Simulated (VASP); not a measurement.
# CuSn (Sorosite) (P6_3/mmc) in VASP: relaxation of cell and atoms with PBEsol

Aim: the relaxation of cell and atoms of CuSn (Sorosite) with PBEsol.

All numbers are computed with VASP 6.6.1; they aren't measurements. Logs are shortened: lines on timing, memory, paths and dates and some standing lists are left out, and cuts for length are marked.

## (1) Starting point

The structure is hexagonal, space group P6_3/mmc (No. 194). Conventional cell: a = 4.190 Å, b = 4.190 Å, c = 5.086 Å, α = 90.00°, β = 90.00°, γ = 120.00°. Cu (site symmetry -3m) is surrounded by 2 Cu at 2.54 Å and 6 Sn at 2.73 Å. Around Sn (site symmetry -6m2) lie 6 Cu at 2.73 Å.

## (2) Relaxation of cell and atoms, PBEsol

INCAR reads:

```
ALGO = Normal ; EDIFF = 1E-7
EDIFFG = -0.005 ; ENCUT = 600
GGA = PS ; IBRION = 2
ISIF = 3 ; ISMEAR = 0
LASPH = True ; LCHARG = False
LREAL = False ; LWAVE = False
NELM = 100 ; NSW = 100
PREC = Accurate ; SIGMA = 0.1
```

KPOINTS reads:

```
k-points
0
Gamma
  12 12 8
```

POSCAR reads:

```
CuSn
1.0
    4.1900000000      0.0000000000      0.0000000000
   -2.0950000000      3.6286464419      0.0000000000
    0.0000000000      0.0000000000      5.0860000000
Cu Sn
2 2
Direct
    0.0000000000      0.0000000000      0.0000000000
    0.0000000000      0.0000000000      0.5000000000
    0.3333333333      0.6666666667      0.2500000000
    0.6666666667      0.3333333333      0.7500000000
```

Potentials or basis: VASP PAW PBE potentials, release 64 (Cu, Sn_d).

Launch:

```
$ cat potpaw_PBE.64/Cu/POTCAR potpaw_PBE.64/Sn_d/POTCAR > POTCAR
$ mpirun -np 1 vasp_std > vasp.out
```

OUTCAR:

```text
EDIFF = 1E-7
   EDIFFG = -0.005
   ENCUT = 600
   GGA = PS
   IBRION = 2
   ISIF = 3
   ISMEAR = 0
   LASPH = True
   LREAL = False
   NELM = 100
   NSW = 100
   PREC = Accurate

 ion  position               nearest neighbor table
   1  0.000  0.000  0.000-   2 2.54   2 2.54   4 2.73   3 2.73   4 2.73   3 2.73   4 2.73   3 2.73

   2  0.000  0.000  0.500-   1 2.54   1 2.54   4 2.73   3 2.73   4 2.73   3 2.73   4 2.73   3 2.73

   3  0.333  0.667  0.250-   1 2.73   2 2.73   1 2.73   2 2.73   1 2.73   2 2.73   4 3.51   4 3.51
                             4 3.51   4 3.51   4 3.51   4 3.51
   4  0.667  0.333  0.750-   1 2.73   2 2.73   1 2.73   2 2.73   1 2.73   2 2.73   3 3.51   3 3.51
                             3 3.51   3 3.51   3 3.51   3 3.51

  LATTYP: Found a hexagonal cell.
 ALAT       =     4.1900000000
 C/A-ratio  =     1.2138424821

  Lattice vectors:

 A1 = (   4.1900000000,   0.0000000000,   0.0000000000)
 A2 = (  -2.0950000000,   3.6286464419,   0.0000000000)
 A3 = (   0.0000000000,   0.0000000000,   5.0860000000)

Analysis of symmetry for initial positions (statically):
=====================================================================
 Subroutine PRICEL returns:
 Original cell was already a primitive cell.

 Routine SETGRP: Setting up the symmetry group for a
 hexagonal supercell.

 Subroutine GETGRP returns: Found 24 space group operations
 (whereof 12 operations were pure point group operations)
 out of a pool of 24 trial point group operations.

The static configuration has the point symmetry D_3d.
 The point group associated with its full space group is D_6h.

Analysis of symmetry for dynamics (positions and initial velocities):
=====================================================================
 Subroutine PRICEL returns:
 Original cell was already a primitive cell.

 Routine SETGRP: Setting up the symmetry group for a
 hexagonal supercell.

 Subroutine GETGRP returns: Found 24 space group operations
 (whereof 12 operations were pure point group operations)
 out of a pool of 24 trial point group operations.

The dynamic configuration has the point symmetry D_3d.
 The point group associated with its full space group is D_6h.

 Subroutine INISYM returns: Found 24 space group operations
 (whereof 12 operations are pure point group operations),
 and found     1 'primitive' translations

----------------------------------------------------------------------------------------

                                     Primitive cell

  volume of cell :      77.3277

  direct lattice vectors                    reciprocal lattice vectors
     4.190000000  0.000000000  0.000000000     0.238663484  0.137792427  0.000000000
    -2.095000000  3.628646442  0.000000000     0.000000000  0.275584854  0.000000000
     0.000000000  0.000000000  5.086000000     0.000000000  0.000000000  0.196618168

  length of vectors
     4.190000000  4.190000000  5.086000000     0.275584854  0.275584854  0.196618168

  position of ions in fractional coordinates (direct lattice)
     0.000000000  0.000000000  0.000000000
     0.000000000  0.000000000  0.500000000
     0.333333333  0.666666667  0.250000000
     0.666666667  0.333333333  0.750000000

  ion indices of the primitive-cell ions
   primitive index   ion index
                 1           1
                 2           2
                 3           3
                 4           4

----------------------------------------------------------------------------------------

 KPOINTS: k-points

Automatic generation of k-mesh.
 Grid dimensions read from file:
 generate k-points for:   12   12    8

 Generating k-lattice:

  Cartesian coordinates                     Fractional coordinates (reciprocal lattice)
     0.019888624  0.011482702  0.000000000     0.083333333  0.000000000  0.000000000
     0.000000000  0.022965405  0.000000000     0.000000000  0.083333333  0.000000000
     0.000000000  0.000000000  0.024577271     0.000000000  0.000000000  0.125000000

  Length of vectors
     0.022965405  0.022965405  0.024577271

  Shift w.r.t. Gamma in fractional coordinates (k-lattice)
     0.000000000  0.000000000  0.000000000

 Subroutine IBZKPT returns following result:
 ===========================================

 Found     95 irreducible k-points:

 Following reciprocal coordinates:
            Coordinates               Weight
  0.000000  0.000000  0.000000      1.000000
  0.083333 -0.000000  0.000000      6.000000
  0.166667 -0.000000  0.000000      6.000000
  0.250000 -0.000000  0.000000      6.000000
  0.333333 -0.000000  0.000000      6.000000
  0.416667 -0.000000  0.000000      6.000000
[... 16 lines left out ...]
  0.250000 -0.000000  0.125000     12.000000
  0.333333 -0.000000  0.125000     12.000000
 [... further k-points ...]
   k-points           NKPTS =     95   k-points in BZ     NKDIM =     95   number of bands    NBANDS=     30
   number of dos      NEDOS =    301   number of ions     NIONS =      4
   total plane-waves  NPLWV =  54432
   dimension x,y,z NGX =    36 NGY =   36 NGZ =   42
   dimension x,y,z NGXF=    72 NGYF=   72 NGZF=   84
   ions per type =               2   2
   NGX,Y,Z   is equivalent  to a cutoff of  14.28, 14.28, 13.73 a.u.
   NGXF,Y,Z  is equivalent  to a cutoff of  28.57, 28.57, 27.46 a.u.
 SYSTEM =  unknown system
   PREC   = accura    normal or accurate (medium, high low for compatibility)
   ISTART =      0    job   : 0-new  1-cont  2-samecut
   ICHARG =      2    charge: 1-file 2-atom 10-const
   ISPIN  =      1    spin polarized calculation?
   LNONCOLLINEAR =      F non collinear calculations
   LSORBIT =      F    spin-orbit coupling
   LASPH  =      T    aspherical Exc in radial PAW
   ENCUT  =  600.0 eV  44.10 Ry    6.64 a.u.   8.37  8.37 10.16*2*pi/ulx,y,z
   NELM   =    100;   NELMIN=  2; NELMDL= -5     # of ELM steps
   EDIFF  = 0.1E-06   stopping-criterion for ELM
   LREAL  =      F    real-space projection
   EDIFFG = -.5E-02   stopping-criterion for IOM
   NSW    =    100    number of steps for IOM
   IBRION =      2    ionic relax: 0-MD 1-quasi-New 2-CG
   NFREE  =      1    steps in history (QN), initial steepest desc. (CG)
   ISIF   =      3    stress and relaxation
   ISYM   =      2    0-nonsym 1-usesym 2-fastsym
   POTIM  = 0.5000    time-step for ionic-motion
   TEBEG  =    0.0;   TEEND  =   0.0 temperature during run
   PSTRESS=    0.0 pullay stress
   NELECT =      50.0000    total number of electrons
   NUPDOWN=      -1.0000    fix difference up-down
   EMIN   =  10.00;   EMAX   =-10.00  energy-range for DOS
   EFERMI =   0.00;   METHOD = LEGACY
   ISMEAR =     0;   SIGMA  =   0.10  broadening in eV -4-tet -1-fermi 0-gaus
   EFERMI_NEDOS =   21; number of points for ismear=-14 and -15
   IALGO  =     38    algorithm
   IMIX   =      4    mixing-type and parameters
     AMIX     =   0.40;   BMIX     =  1.00
     AMIX_MAG =   1.60;   BMIX_MAG =  1.00
  volume/ion in A,a.u.               =      19.33       130.46
  Fermi-wavevector in a.u.,A,eV,Ry     =   1.415641  2.675174 27.266615  2.004040
  Thomas-Fermi vector in A             =   2.537058
   LORBIT       =      0    0 simple, 1 ext, 2 COOP (PROOUT), +10 PAW based schemes
   GGA     = PS    functional components
   LHFCALC =     F    Hartree Fock is set to
   AEXX    =    0.0000 exact exchange contribution
   IVDW    =     0    specifies the selected vdW correction
   LEPSILON=     F    determine dielectric tensor
   LRPA    =     F    only Hartree local field effects (RPA)
 conjugate gradient relaxation of ions
 non-spin polarized calculation
 Gauss-broadening in eV      SIGMA  =   0.10
  energy-cutoff  :      600.00
  volume of cell :       77.33
 maximum number of plane-waves:      2612
 NGX is ok and might be reduce to    36
   NGX = 17   NGY = 17   NGZ = 21

--------------------------------------- Ionic step        1  -------------------------------------------

 number of electron      49.9999987 magnetization

 Free energy of the ion-electron system (eV)
  ---------------------------------------------------
  ext. energy  EPLUGINS =         0.00000000
  ---------------------------------------------------
  free energy    TOTEN  =       -17.29442932 eV

  energy without entropy =      -17.28607737  energy(sigma->0) =      -17.29025334

------------------------ aborting loop because EDIFF is reached ----------------------------------------

  FORCE on cell =-STRESS in cart. coord.  units (eV):
  Direction    XX          YY          ZZ          XY          YZ          ZX
  --------------------------------------------------------------------------------------
  -------------------------------------------------------------------------------------
  Total       -1.9161128     -1.9161128     -2.2276978      0.0000000      0.0000000      0.0000000
  in kB      -39.7005588    -39.7005588    -46.1563899      0.0000000      0.0000000      0.0000000
  external PRESSURE =     -41.8525025 kB  Pullay stress =       0.0000000 kB
[... 289 lines left out ...]
  energy  without entropy=      -17.3421314009  energy(sigma->0) =      -17.34589930

--------------------------------------- Ionic step        9  -------------------------------------------

 number of electron      49.9999988 magnetization

 Free energy of the ion-electron system (eV)
  ---------------------------------------------------
  ext. energy  EPLUGINS =         0.00000000
  ---------------------------------------------------
  free energy    TOTEN  =       -17.34969447 eV

  energy without entropy =      -17.34218630  energy(sigma->0) =      -17.34594038

 E-fermi :   8.5121     XC(G=0): -11.5076

 val. band max:        8.4886946048   @ k =   0.2500   0.0833   0.5000
 cond. band min:       8.5374574369   @ k =   0.3333   0.0833   0.1250
 fundamental gap:      0.0487628322
 Fermi energy:         8.5120639513

 k-point     1 :       0.0000    0.0000    0.0000
  band No.  band energies     occupation
      1     -12.8841      2.00000
      2     -12.8841      2.00000
      3     -12.8529      2.00000
      4     -12.8097      2.00000
      5     -12.8097      2.00000
      6     -12.8034      2.00000
[... 781 lines left out ...]
     29      12.7221      0.00000
     30      13.4841      0.00000

 [... further k-points ...]

------------------------ aborting loop because EDIFF is reached ----------------------------------------

  FORCE on cell =-STRESS in cart. coord.  units (eV):
  Direction    XX          YY          ZZ          XY          YZ          ZX
  --------------------------------------------------------------------------------------
  -------------------------------------------------------------------------------------
  Total        0.0045466      0.0045466     -0.0107958      0.0000000      0.0000000      0.0000000
  in kB        0.0993002      0.0993002     -0.2357865      0.0000000      0.0000000      0.0000000
  external PRESSURE =      -0.0123954 kB  Pullay stress =       0.0000000 kB
[... 19 lines left out ...]
  FREE ENERGIE OF THE ION-ELECTRON SYSTEM (eV)
  ---------------------------------------------------
  free  energy   TOTEN  =       -17.3496944680 eV

  energy  without entropy=      -17.3421863001  energy(sigma->0) =      -17.34594038

 reached required accuracy - stopping structural energy minimisation
```

Wall time 11 min (1 thread of Intel Xeon 6975P-C (Granite Rapids), shared host); peak memory 0.41 GiB.

What came out:

| Property | Result |
| --- | --- |
| Free energy | -17.3497 eV |
| Relaxed volume | 18.34 Å³/atom |
| Relaxed cell | a = 4.124 Å, b = 4.124 Å, c = 4.981 Å, α = 90.00°, β = 90.00°, γ = 120.00° |
| Space group after relaxing (to 0.05 Å) | P6_3/mmc (No. 194) |
| Energy gained by relaxing | 13.8 meV/atom |
| Ionic steps | 9 |
| Pressure after relaxing | 0.0 GPa |
| Band gap on the k mesh | none (metal or under the smearing width) |

Step by step:
| step | energy change (eV) | largest force (eV/Å) | pressure (GPa) | volume (Å³) |
| --- | --- | --- | --- | --- |
| 1 | 0.0000 | 0.0000 | -4.19 | 77.33 |
| 2 | -0.0459 | 0.0000 | 2.00 | 71.81 |
| 3 | -0.0552 | 0.0000 | 0.00 | 73.33 |
| 4 | -0.0552 | 0.0000 | 0.12 | 73.26 |
| 5 | -0.0552 | 0.0000 | -0.11 | 73.40 |
| 6 | -0.0552 | 0.0000 | -0.04 | 73.37 |
| 7 | -0.0552 | 0.0000 | -0.04 | 73.38 |
| 8 | -0.0552 | 0.0000 | -0.05 | 73.39 |
| 9 | -0.0553 | 0.0000 | 0.00 | 73.36 |

Final structure:
```xyz
4
Lattice="4.1236 0.0000 0.0000 -2.0618 3.5712 0.0000 0.0000 0.0000 4.9815" Properties=species:S:1:pos:R:3 pbc="T T T"
Cu    0.0000    0.0000    4.9815
Cu    0.0000    0.0000    2.4907
Sn    0.0000    2.3808    1.2454
Sn    2.0618    1.1904    3.7361
```

Caveat: the PAW data sets were made with another functional, which shifts forces and pressure a little.
